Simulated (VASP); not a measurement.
# LiGa3 (P1) in VASP: single point with PBEsol

Aim: the single point of LiGa3 with PBEsol.

All numbers are computed with VASP 6.6.1; they aren't measurements. Logs are shortened: lines on timing, memory, paths and dates and some standing lists are left out, and cuts for length are marked.

**1. The structure**

The typed cell holds 4 atoms: a = 4.196 Å, b = 4.203 Å, c = 4.232 Å, α = 91.33°, β = 90.04°, γ = 90.50°.

The cell comes from a database or a generator and needn't be the stable form of this composition.

**2. Single point, PBEsol**

INCAR

```
PREC = Accurate
ENCUT = 520
EDIFF = 1E-6
ISMEAR = 1
SIGMA = 0.3
LREAL = False
LASPH = True
NELM = 60
ALGO = Normal
ISIF = 2
LWAVE = False
LCHARG = False
GGA = PS
NBANDS = 29
```

KPOINTS

```
Automatic mesh
0
Gamma
  3 3 3
```

POSCAR

```
LiGa3
1.0
    4.1963900000     -0.0182100000     -0.0016800000
   -0.0182100000      4.2024900000     -0.0489900000
   -0.0016800000     -0.0489900000      4.2316100000
Li Ga
1 3
Direct
    0.9969900000      0.0112200000      0.9907300000
    0.4920700000      0.9837100000      0.5279100000
    0.9994500000      0.4947900000      0.4929900000
    0.5136000000      0.4997600000      0.9828300000
```

Potentials or basis: VASP PAW PBE potentials, release 64 (Li_sv, Ga_d).

Launch:

```
$ cat potpaw_PBE.64/Li_sv/POTCAR potpaw_PBE.64/Ga_d/POTCAR > POTCAR
$ mpirun -np 1 vasp_std > vasp.out
```

OUTCAR:

```text
PREC = Accurate
   ENCUT = 520
   EDIFF = 1E-6
   ISMEAR = 1
   LREAL = False
   LASPH = True
   NELM = 60
   ISIF = 2
   GGA = PS

 ion  position               nearest neighbor table
   1  0.997  0.011  0.991-
   2  0.492  0.984  0.528-   4 2.83   4 2.87   3 2.90
   3  0.999  0.495  0.493-   2 2.90   4 2.91
   4  0.514  0.500  0.983-   2 2.83   2 2.87   3 2.91

  LATTYP: Found a triclinic cell.
 ALAT       =     5.8945965024
 B/A-ratio  =     0.7179276655
 C/A-ratio  =     0.7119112979
 COS(alpha) =     0.0007470605
 COS(beta)  =     0.0067159801
 COS(gamma) =     0.7013651929

  Lattice vectors:

 A1 = (   0.0198900000,  -4.1535000000,  -4.1826200000)
 A2 = (   0.0016800000,   0.0489900000,  -4.2316100000)
 A3 = (   4.1963900000,  -0.0182100000,  -0.0016800000)

Analysis of symmetry for initial positions (statically):
=====================================================================
 Subroutine PRICEL returns:
 Original cell was already a primitive cell.

 Routine SETGRP: Setting up the symmetry group for a
 triclinic supercell.

 Subroutine GETGRP returns: Found  1 space group operations
 (whereof  1 operations were pure point group operations)
 out of a pool of  2 trial point group operations.

The static configuration has the point symmetry C_1 .

Analysis of symmetry for dynamics (positions and initial velocities):
=====================================================================
 Subroutine PRICEL returns:
 Original cell was already a primitive cell.

 Routine SETGRP: Setting up the symmetry group for a
 triclinic supercell.

 Subroutine GETGRP returns: Found  1 space group operations
 (whereof  1 operations were pure point group operations)
 out of a pool of  2 trial point group operations.

The dynamic configuration has the point symmetry C_1 .

 Subroutine INISYM returns: Found  1 space group operations
 (whereof  1 operations are pure point group operations),
 and found     1 'primitive' translations

----------------------------------------------------------------------------------------

                                     Primitive cell

  volume of cell :      74.6142

[... 76 lines left out ...]
   LNONCOLLINEAR =      F non collinear calculations
   LSORBIT =      F    spin-orbit coupling
   LASPH  =      T    aspherical Exc in radial PAW
   ENCUT  =  520.0 eV  38.22 Ry    6.18 a.u.   7.80  7.81  7.87*2*pi/ulx,y,z
   NELM   =     60;   NELMIN=  2; NELMDL= -5     # of ELM steps
   EDIFF  = 0.1E-05   stopping-criterion for ELM
   LREAL  =      F    real-space projection
   EDIFFG = 0.1E-04   stopping-criterion for IOM
   NSW    =      0    number of steps for IOM
   IBRION =     -1    ionic relax: 0-MD 1-quasi-New 2-CG
   NFREE  =      0    steps in history (QN), initial steepest desc. (CG)
   ISIF   =      2    stress and relaxation
   ISYM   =      2    0-nonsym 1-usesym 2-fastsym
   POTIM  = 0.5000    time-step for ionic-motion
   TEBEG  =    0.0;   TEEND  =   0.0 temperature during run
   PSTRESS=    0.0 pullay stress
   NELECT =      42.0000    total number of electrons
   NUPDOWN=      -1.0000    fix difference up-down
   EMIN   =  10.00;   EMAX   =-10.00  energy-range for DOS
   EFERMI =   0.00;   METHOD = LEGACY
   ISMEAR =     1;   SIGMA  =   0.30  broadening in eV -4-tet -1-fermi 0-gaus
   EFERMI_NEDOS =   21; number of points for ismear=-14 and -15
   IALGO  =     38    algorithm
   IMIX   =      4    mixing-type and parameters
     AMIX     =   0.40;   BMIX     =  1.00
     AMIX_MAG =   1.60;   BMIX_MAG =  1.00
  volume/ion in A,a.u.               =      18.65       125.88
  Fermi-wavevector in a.u.,A,eV,Ry     =   1.351712  2.554365 24.859549  1.827125
  Thomas-Fermi vector in A             =   2.479111
   LORBIT       =      0    0 simple, 1 ext, 2 COOP (PROOUT), +10 PAW based schemes
   GGA     = PS    functional components
   LHFCALC =     F    Hartree Fock is set to
   AEXX    =    0.0000 exact exchange contribution
   IVDW    =     0    specifies the selected vdW correction
   LEPSILON=     F    determine dielectric tensor
   LRPA    =     F    only Hartree local field effects (RPA)
 non-spin polarized calculation
 Methfessel and Paxton  Order N= 1 SIGMA  =   0.30
  energy-cutoff  :      520.00
  volume of cell :       74.61
 maximum number of plane-waves:      2020
   NGX = 15   NGY = 15   NGZ = 15

 number of electron      41.9999986 magnetization

 Free energy of the ion-electron system (eV)
  ---------------------------------------------------
  ext. energy  EPLUGINS =         0.00000000
  ---------------------------------------------------
  free energy    TOTEN  =       -12.39878823 eV

  energy without entropy =      -12.38915576  energy(sigma->0) =      -12.39557741

 E-fermi :   4.2027     XC(G=0): -10.2529

 val. band max:        4.1585060461   @ k =   0.3333  -0.3333   0.3333
 cond. band min:       4.2161013622   @ k =  -0.3333  -0.3333   0.3333
 fundamental gap:      0.0575953161
 Fermi energy:         4.2026513055

 k-point     1 :       0.0000    0.0000    0.0000
  band No.  band energies     occupation
      1     -41.5279      2.00000
      2     -10.7134      2.00000
      3     -10.7025      2.00000
      4     -10.6889      2.00000
      5     -10.6837      2.00000
      6     -10.5790      2.00000
[... 437 lines left out ...]
     28      12.7858      0.00000
     29      13.0885      0.00000

------------------------ aborting loop because EDIFF is reached ----------------------------------------

  FORCE on cell =-STRESS in cart. coord.  units (eV):
  Direction    XX          YY          ZZ          XY          YZ          ZX
  --------------------------------------------------------------------------------------
  -------------------------------------------------------------------------------------
  Total       -2.1605712     -2.1532711     -2.3043942      0.0225944     -0.0022350      0.0249458
  in kB      -46.3935773    -46.2368242    -49.4818656      0.4851652     -0.0479913      0.5356572
  external PRESSURE =     -47.3707557 kB  Pullay stress =       0.0000000 kB

 VOLUME and BASIS-vectors are now :
 -----------------------------------------------------------------------------
  energy-cutoff  :      520.00
  volume of cell :       74.61
      direct lattice vectors                 reciprocal lattice vectors
     4.196390000 -0.018210000 -0.001680000     0.238304592  0.001033851  0.000106579
    -0.018210000  4.202490000 -0.048990000     0.001033851  0.237990769  0.002755666
    -0.001680000 -0.048990000  4.231610000     0.000106579  0.002755666  0.236348619

 POSITION                                       TOTAL-FORCE (eV/Angst)
 -----------------------------------------------------------------------------------
      4.18189     -0.01954      4.19016         0.039767     -0.083160      0.141401
      2.04612      4.09921      2.18489         0.025531      0.149003     -0.371441
      4.18424      2.03700      2.06022         0.043717     -0.030835     -0.145757
      2.14451      2.04273      4.13361        -0.109015     -0.035007      0.375797
 -----------------------------------------------------------------------------------
    total drift:                               -0.000859     -0.000647     -0.000484

  FREE ENERGIE OF THE ION-ELECTRON SYSTEM (eV)
  ---------------------------------------------------
  free  energy   TOTEN  =       -12.3987882310 eV

  energy  without entropy=      -12.3891557637  energy(sigma->0) =      -12.39557741
```

OSZICAR:

```text
N       E                     dE             d eps       ncg     rms          rms(c)
DAV:   1     0.265201506369E+03    0.26520E+03   -0.20032E+04   817   0.248E+03
DAV:   2     0.193910219524E+02   -0.24581E+03   -0.24018E+03   833   0.485E+02
DAV:   3    -0.112711832175E+02   -0.30662E+02   -0.30259E+02   999   0.134E+02
DAV:   4    -0.125485697881E+02   -0.12774E+01   -0.12652E+01  1326   0.255E+01
DAV:   5    -0.125830602673E+02   -0.34490E-01   -0.34473E-01  1099   0.371E+00    0.197E+00
DAV:   6    -0.124283452498E+02    0.15472E+00   -0.33775E-01  1123   0.698E+00    0.946E-01
DAV:   7    -0.124012697780E+02    0.27075E-01   -0.67152E-02  1040   0.222E+00    0.291E-01
DAV:   8    -0.123988483531E+02    0.24214E-02   -0.90565E-03  1081   0.121E+00    0.601E-02
DAV:   9    -0.123987981443E+02    0.50209E-04   -0.12771E-03  1041   0.120E+00    0.229E-02
DAV:  10    -0.123987874892E+02    0.10655E-04   -0.14480E-04  1241   0.459E-01    0.108E-02
DAV:  11    -0.123987850700E+02    0.24192E-05   -0.29694E-05  1082   0.318E-01    0.246E-03
DAV:  12    -0.123987881519E+02   -0.30819E-05   -0.33404E-05   947   0.599E-02    0.112E-03
DAV:  13    -0.123987882310E+02   -0.79140E-07   -0.20074E-06   630   0.147E-02
   1 F= -.12398788E+02 E0= -.12395577E+02  d E =-.963247E-02
```

stdout:

```text
POSCAR found type information on POSCAR LiGa
 POSCAR found :  2 types and       4 ions
 scaLAPACK will be used
 -----------------------------------------------------------------------------
|                                                                             |
|                                                                             |
|     You enforced a specific xc type in the INCAR file but a different       |
|     I HOPE YOU KNOW WHAT YOU ARE DOING!                                     |
|                                                                             |
 -----------------------------------------------------------------------------

 LDA part: xc-table for (Slater+PW92), standard interpolation
 POSCAR, INCAR and KPOINTS ok, starting setup
 FFT: planning ... GRIDC
 FFT: planning ... GRID_SOFT
 FFT: planning ... GRID
 WAVECAR not read
 entering main loop
```

Wall time 31 s (1 thread of Intel Xeon Platinum 8124M at 3.00GHz (Skylake/Cascade Lake), shared host); peak memory 0.18 GiB.

Results:

| Property | Result |
| --- | --- |
| Free energy | -12.3988 eV |
| Largest force | 0.401 eV/Å |
| Band gap on the k mesh | none (metal or under the smearing width) |

Forces on the atoms (eV/Å):
```
Li   0.040 -0.083  0.141
Ga   0.026  0.149 -0.371
Ga   0.044 -0.031 -0.146
Ga  -0.109 -0.035  0.376
```

Caveat: the k mesh is coarse (spacing up to 0.50 Å⁻¹), so the values aren't converged; the cutoff is under 1.25 times the usual one of these potentials, so pressure, stress and relaxed cells hold a basis-set (Pulay) error; the PAW data sets were made with another functional, which shifts forces and pressure a little.
